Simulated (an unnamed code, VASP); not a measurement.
# Cross-check of BaBr2 between VASP and the unnamed code, part 2 of 2

One calculation is typed for both programs; each brings its own data sets. How far apart do they land? The cell is taken from a series of runs on this material, whose earlier steps may have relaxed, scaled, displaced or heated it; both programs get it as it stands.

VASP 6.6.1 and the unnamed code.

So far. Step 2 (VASP: single point, HSE06): The k-mesh is coarse for exact exchange; levels may shift by about 0.1 eV on a finer one. Harder data sets than Ba_sv exist (the GW ones), and pressures, volumes and forces can shift noticeably with them.

### 3. The unnamed code: single point, HSE06

Level of this step: the unnamed code beside VASP: Kohn-Sham DFT, plane waves, HSE06 (unnamed code).

The unnamed code runs on its default PAW (the set named soft_2) files.

The same cell, functional and mesh now go to the unnamed code, which takes its cutoff from its data sets.

File input.yaml:

```yaml
crystal:
  lattice:
    - [8.2756, 0.0, 0.0]
    - [0.0, 4.9599, 0.0]
    - [0.0, 0.0, 9.9264]
  atoms:
    - { symbol: Ba, position: [0.7532762759, 0.75, 0.8860647586] }
    - { symbol: Ba, position: [0.7467237241, 0.25, 0.3860647586] }
    - { symbol: Ba, position: [0.2532762759, 0.75, 0.6139352414] }
    - { symbol: Ba, position: [0.2467237241, 0.25, 0.1139352414] }
    - { symbol: Br, position: [0.9764763801, 0.75, 0.1657016335] }
    - { symbol: Br, position: [0.5235236199, 0.25, 0.6657016335] }
    - { symbol: Br, position: [0.4764763801, 0.75, 0.3342983665] }
    - { symbol: Br, position: [0.0235236199, 0.25, 0.8342983665] }
    - { symbol: Br, position: [0.8584144874, 0.75, 0.5730283004] }
    - { symbol: Br, position: [0.6415855126, 0.25, 0.0730283004] }
    - { symbol: Br, position: [0.3584144874, 0.75, 0.9269716996] }
    - { symbol: Br, position: [0.1415855126, 0.25, 0.4269716996] }
kpoints:
  mp_grid: { grid: [2, 3, 2] }
scf:
  occupations: { method: fixed }
hamiltonian:
  xc: hse06
output:
  efg: { quadrupole_moments_barn: { Ba: 0.236, Br: 0.2579 } }
```

The run is started by

```console
$ dft run input.yaml --threads 4 --pin off --max-ram 8192MiB --backend cpu --events-out ev --progress --plain --runs-dir out
```

Numbers of over 12 decimals in the logs are rounded to 6 here.

Output:

```text
Ba: output.efg is read without spin–orbit coupling, which moves field gradients at and beside such atoms by some per cent and up to a factor of two; PAW files take it under magnetization.noncollinear and magnetization.spin_orbit
Engine: dft, x86_64-unknown-linux-gnu
Pseudopotentials: kind: paw
Pseudopotential: Ba, paw, valence charge 10, recommended cutoff 420 eV (normal), Ba.paw
Pseudopotential: Br, paw, valence charge 7, recommended cutoff 420 eV (normal), Br.paw
Functional definition: HSE06
  parameter a = 0.25
  parameter omega = 0.11/bohr
  exchange = pbe_x - a*pbe_x_sr(omega) + a*exact_x_sr(omega)
  correlation = pbe_c
davidson cushion auto → on  (no smearing: the cushion is to keep the highest requested band from converging to the state above it; pin scf.eigensolver.cushion to override)
Crystal: 12 atoms, lattice volume = 407.440 Å³
Basis set: ecut = 420 eV, 7971 PW (Γ)
Bands: 60, of which v1, the nominal top of the filled ones, is band 48 counted from 1 (47 counted from 0)
Symmetry: 8 space group operations
Space group: Pnma (ITA 62), of the structure as read, at distance tolerance 7.4e-5 Å
k-points: 8 of 12
Non-local potential: Ba, projectors of the file, l = 0: 3, l = 1: 2, l = 2: 2, l = 3: 2
Non-local potential: Br, projectors of the file, l = 0: 2, l = 1: 2, l = 2: 2
PAW form: soft (Blöchl's): semilocal exchange-correlation on the pseudo side does not see the compensation charge
PAW frozen core: Ba, regenerated for the run's functional, and the local potential with it (the file was generated under x = pbe(κ = 0.804, μ = 0.219515), c = pbe(β = 0.066725))
PAW frozen core: Br, regenerated for the run's functional, and the local potential with it (the file was generated under x = pbe(κ = 0.804, μ = 0.219515), c = pbe(β = 0.066725))
PAW one-centre angular grid: Ba, 194 points (default); XC on 64 Gauss nodes
PAW one-centre angular grid: Br, 110 points (default); XC on 64 Gauss nodes
Initial density: superposition of atomic densities (neutral atoms: chi_scale 0, normalization atom), corrected by the library's trained network
Initial wavefunctions: pseudopotential atomic-orbital guess
Functional: x = pbe(κ = 0.804, μ = 0.219515), c = pbe(β = 0.066725), warm-up for x = pbe(κ = 0.804, μ = 0.219515) + 0.25 (exact − pbe) at short range (hse, ω = 0.207870 Å⁻¹), c = pbe(β = 0.066725); HSE06 as pw.x's `hse` composes it (authors' and Libxc's form: `xc: wpbeh`)
SCF iter   1: F=—  HF=-46090.446970 eV  |F-HF|=—  |Δ(HF+E_count)|=         —  Δρ=1.39e-3  dr2=8.49e-3  ethr=1.77e-3  ⟨swp⟩=14.5  Hψ=2839  notcnv=1
preconditioner: auto → none  [insulator: Δε(μ)=4.299 eV  Ē_g=11.594 eV  n_scr=72 (ndim 8)  ℏωp=17.3 eV  f_vac=0.001]
iter 2 solved again at ethr=4.28e-7 eV; its pass at ethr=8.84e-6 eV (dr2=4.11e-4 eV) is discarded
SCF iter   2: F=—  HF=-46090.453137 eV  |F-HF|=—  |Δ(HF+E_count)|=   6.17e-3  Δρ=4.70e-4  dr2=4.12e-4  ethr=4.28e-7  ⟨swp⟩=5.6  Hψ=3406  notcnv=0  defer=1
SCF iter   3: F=-46090.454091 eV  HF=-46090.453862 eV  |F-HF|=2.29e-4  |Δ(HF+E_count)|=   7.26e-4  Δρ=2.12e-4  dr2=7.17e-5  ethr=4.28e-7  ⟨swp⟩=3.5  Hψ=1275  notcnv=0
SCF 1 stopped early in 3 iterations: F = -46090.454091 eV  dr2 = 7.17e-5
  greatest PAW one-centre occupation: 0.955 electrons in one spin orbital (limit 2), on the Ba atom at site 3 (counted from 0), in its partial waves of l = 0
Initial density: handed on by an earlier stage of this run
Initial wavefunctions: those handed on with the density
Functional: x = pbe(κ = 0.804, μ = 0.219515) + 0.25 (exact − pbe) at short range (hse, ω = 0.207870 Å⁻¹), c = pbe(β = 0.066725); HSE06 as pw.x's `hse` composes it (authors' and Libxc's form: `xc: wpbeh`)
Exchange kernel: α = 0.2500, screened, ω = 0.2079 Å⁻¹, Wigner–Seitz truncation, v(0) = 1036.4224 eV·Å³, q-mesh 2×3×2, nearest image of the exchange supercell L = 14.88 Å, pair-density grid 40×24×48, without the augmentation charges, whose exchange is taken in its separable form by FFT convolution over the k-point mesh (sized by the pseudopotential files, 60×36×72 at the most), smooth part of the exact exchange by density-matrix convolution
Frozen-core exchange: fock
SCF iter   1: F=—  HF=-46126.334560 eV  |F-HF|=—  |Δ(HF+E_count)|=         —  Δρ=3.22e-3  dr2=5.52e-2  ethr=7.46e-7  ⟨swp⟩=11.6  Hψ=3303  notcnv=0
preconditioner: auto → none  [insulator: Δε(μ)=5.529 eV  Ē_g=13.263 eV  n_scr=72 (ndim 8)  ℏωp=17.3 eV  f_vac=0.000]
SCF iter   2: F=—  HF=-46126.313575 eV  |F-HF|=—  |Δ(HF+E_count)|=   2.10e-2  Δρ=1.38e-3  dr2=6.17e-3  ethr=7.46e-7  ⟨swp⟩=7.4  Hψ=2389  notcnv=0
SCF iter   3: F=—  HF=-46126.332209 eV  |F-HF|=—  |Δ(HF+E_count)|=   1.86e-2  Δρ=6.30e-4  dr2=2.03e-3  ethr=7.46e-7  ⟨swp⟩=5.1  Hψ=1933  notcnv=0
SCF iter   4: F=—  HF=-46126.331553 eV  |F-HF|=—  |Δ(HF+E_count)|=   6.56e-4  Δρ=1.14e-4  dr2=7.23e-5  ethr=7.46e-7  ⟨swp⟩=4.1  Hψ=1484  notcnv=0
SCF iter   5: F=-46126.331846 eV  HF=-46126.331859 eV  |F-HF|=1.27e-5  |Δ(HF+E_count)|=   3.06e-4  Δρ=5.27e-5  dr2=2.18e-5  ethr=4.86e-8  ⟨swp⟩=5.0  Hψ=1658  notcnv=0
SCF 2 stopped early in 5 iterations: F = -46126.331846 eV  dr2 = 2.18e-5
hybrid outer 1: dexx = +2.485e-2 eV, tail = 1.10e-4 eV
Exchange kernel: α = 0.2500, screened, ω = 0.2079 Å⁻¹, Wigner–Seitz truncation, v(0) = 1036.4224 eV·Å³, q-mesh 2×3×2, nearest image of the exchange supercell L = 14.88 Å, pair-density grid 40×24×48, without the augmentation charges, whose exchange is taken in its separable form by FFT convolution over the k-point mesh (sized by the pseudopotential files, 60×36×72 at the most), smooth part of the exact exchange by density-matrix convolution
Frozen-core exchange: fock
SCF iter   1: F=—  HF=-46126.333685 eV  |F-HF|=—  |Δ(HF+E_count)|=         —  Δρ=1.78e-5  dr2=6.51e-7  ethr=5.72e-7  ⟨swp⟩=3.4  Hψ=1086  notcnv=0
preconditioner: auto → none  [insulator: Δε(μ)=5.465 eV  Ē_g=13.237 eV  n_scr=72 (ndim 8)  ℏωp=17.3 eV  f_vac=0.001]
SCF iter   2: F=—  HF=-46126.333695 eV  |F-HF|=—  |Δ(HF+E_count)|=   1.01e-5  Δρ=1.83e-5  dr2=7.97e-7  ethr=6.30e-10  ⟨swp⟩=8.6  Hψ=2634  notcnv=0  defer=12
SCF iter   3: F=—  HF=-46126.333695 eV  |F-HF|=—  |Δ(HF+E_count)|=   2.05e-7  Δρ=1.31e-5  dr2=3.41e-7  ethr=6.30e-10  ⟨swp⟩=2.2  Hψ=1064  notcnv=0
SCF iter   4: F=—  HF=-46126.333695 eV  |F-HF|=—  |Δ(HF+E_count)|=   6.51e-8  Δρ=4.67e-6  dr2=1.16e-7  ethr=3.08e-10  ⟨swp⟩=4.0  Hψ=1462  notcnv=0
SCF iter   5: F=-46126.333695 eV  HF=-46126.333695 eV  |F-HF|=1.94e-8  |Δ(HF+E_count)|=   2.24e-8  Δρ=2.85e-6  dr2=9.28e-8  ethr=7.33e-11  ⟨swp⟩=2.5  Hψ=1063  notcnv=0
SCF 3 converged in 5 iterations: F = -46126.333695 eV  dr2 = 9.28e-8
hybrid outer 2: dexx = +1.366e-6 eV, tail = 2.16e-7 eV, Δε = 2.22e-3 eV (about 1.07e-4 eV left of the loop's levels)
hybrid SCF converged: 2 outer / 10 inner (+3 warm-up), last move |dexx| = 1.37e-6 eV, tail = 2.16e-7 eV
Stability not checked: this state was not tested for a lower state beside it, because the functional holds exact exchange (a hybrid, or Hartree-Fock), whose exchange loop this test does not read (fock_operator; see scf.lower_state_search)
Free energy (F): -46126.333696 eV
Frozen-core exchange: fock
Harris-Foulkes:  -46126.333696 eV  (|F-HF|=1.94e-8)
Internal energy: -46126.333696 eV  (E = F + TS)
E sigma→0 (E₀):  -46126.333696 eV
Fermi energy:    3.302794 eV
--- Per-component energies (eV) ---
  E_band       = -455.134352
  E_kinetic    = 1744.128873
  E_local      = -2769.970117  (includes V_loc(G=0)·N_el)
  E_nonlocal   = 785.848606
  E_hartree    = 762.460972
  E_xc         = -2212.631489
  E_vxc        = -1108.389137  (∫ρ·V_xc dr)
  E_exx        = -182.593966  (= α·E_x^exact, valence–valence)
  E_paw        = -39309.813857  (= ΣΔE_a)
  E_vpaw       = -266.478793  (= ΣTr[D̂ρ^β])
  E_aug_tail   = -0.000008  (compensation charges beyond the density's cutoff)
  E_ewald      = -4940.264059
  E_core_change = -3.498651  (= ΣΔE_core)
  E_smearing   = -0.000000  (= −TS)
  E_closure    = 0.000000  (closes the sum)
  Σ components = -46126.333696   (vs F -46126.333696, Δ=0.00e0)
--- PAW observables at the nuclei: V_zz in 10²¹ V/m², potentials from the cell's mean, atoms counted from 1 ---
  atom   1  Ba V_zz =    -4.095942   η = 0.6373   by run symmetry: allowed   C_q = -23.3733 MHz
            electrostatic potential = -9620.203109 V   contact ρ = none
  atom   2  Ba V_zz =    -4.095942   η = 0.6373   by run symmetry: allowed   C_q = -23.3733 MHz
            electrostatic potential = -9620.203109 V   contact ρ = none
  atom   3  Ba V_zz =    -4.095942   η = 0.6373   by run symmetry: allowed   C_q = -23.3733 MHz
            electrostatic potential = -9620.203109 V   contact ρ = none
  atom   4  Ba V_zz =    -4.095942   η = 0.6373   by run symmetry: allowed   C_q = -23.3733 MHz
            electrostatic potential = -9620.203109 V   contact ρ = none
  atom   5  Br V_zz =    -3.400959   η = 0.1047   by run symmetry: allowed   C_q = -21.2084 MHz
            electrostatic potential = -4908.173832 V   contact ρ = none
  atom   6  Br V_zz =    -3.400959   η = 0.1047   by run symmetry: allowed   C_q = -21.2084 MHz
            electrostatic potential = -4908.173832 V   contact ρ = none
  atom   7  Br V_zz =    -3.400959   η = 0.1047   by run symmetry: allowed   C_q = -21.2084 MHz
            electrostatic potential = -4908.173832 V   contact ρ = none
  atom   8  Br V_zz =    -3.400959   η = 0.1047   by run symmetry: allowed   C_q = -21.2084 MHz
            electrostatic potential = -4908.173832 V   contact ρ = none
  atom   9  Br V_zz =    +4.569142   η = 0.1085   by run symmetry: allowed   C_q = +28.4931 MHz
            electrostatic potential = -4908.120140 V   contact ρ = none
  atom  10  Br V_zz =    +4.569142   η = 0.1085   by run symmetry: allowed   C_q = +28.4931 MHz
            electrostatic potential = -4908.120140 V   contact ρ = none
  atom  11  Br V_zz =    +4.569142   η = 0.1085   by run symmetry: allowed   C_q = +28.4931 MHz
            electrostatic potential = -4908.120140 V   contact ρ = none
  atom  12  Br V_zz =    +4.569142   η = 0.1085   by run symmetry: allowed   C_q = +28.4931 MHz
            electrostatic potential = -4908.120140 V   contact ρ = none
--- Band table (eV; the first three rows and the last of 8) ---
  k-point 0: bands = [... 44 lower, 3.0201, 3.2885, 3.2978, 3.3028, 8.7681, 9.1445]
  k-point 1: bands = [... 44 lower, 3.0784, 3.0784, 3.2176, 3.2176, 9.2664, 9.2664]
  k-point 2: bands = [... 44 lower, 2.8781, 2.9670, 2.9792, 3.1329, 9.4893, 9.6341]
  k-point 7: bands = [... 44 lower, 3.1252, 3.1252, 3.2051, 3.2051, 9.8442, 9.8442]
  guard bands above this table: 10 of the run's 60 bands. The solve was not asked for them (output.publish_guard_bands: true or output.eigenvalues: true publishes all)
```

It took 45 s on 4 threads of AMD EPYC 7R13 (Zen 3), shared host; peak memory 5.7 GiB.

### 4. Comparison

Known differences besides the potentials themselves: exact exchange at q = 0 is treated differently, which shows on coarse meshes; VASP keeps PBE cores, the unnamed code makes them for the functional; fixed occupations in the unnamed code, narrow Gaussian smearing in VASP; the cutoff is 420 eV in the unnamed code and 400 eV in VASP; VASP takes a coarser grid for exact exchange (PRECFOCK = Fast). Total energies have different zeros and are not compared.

Both answers:

```
              quantity  unnamed  VASP  difference
gap on the k mesh (eV)   5.465  5.459      +0.006
```

A gap on the mesh is an upper bound, since the band edges may lie between its points.

### 5. Results

* difference in gap on the k mesh (single point, HSE06): 0.0064 eV

In words: The difference in gap on the k mesh is 0.0064 eV (single point, HSE06), within the 0.08 eV picked in this series as the mark of a large difference. How closely two codes agree says nothing of how well the functional describes the real material.

[Lines on the potential files, build, host, timing and source positions are cut from VASP's logs without a mark.]

[Logs are printed without paths, hosts, clocks, repeated set-up lines and the standing remarks that a program may print on its own settings, such as how far it seeks lower states.]

[Hosts, paths, dates, database ids (printed as entryN), source tags and the programs' standing remarks are cut or masked in the printed files.]

[VASP runs that did not converge can be left out without a line of their own.]
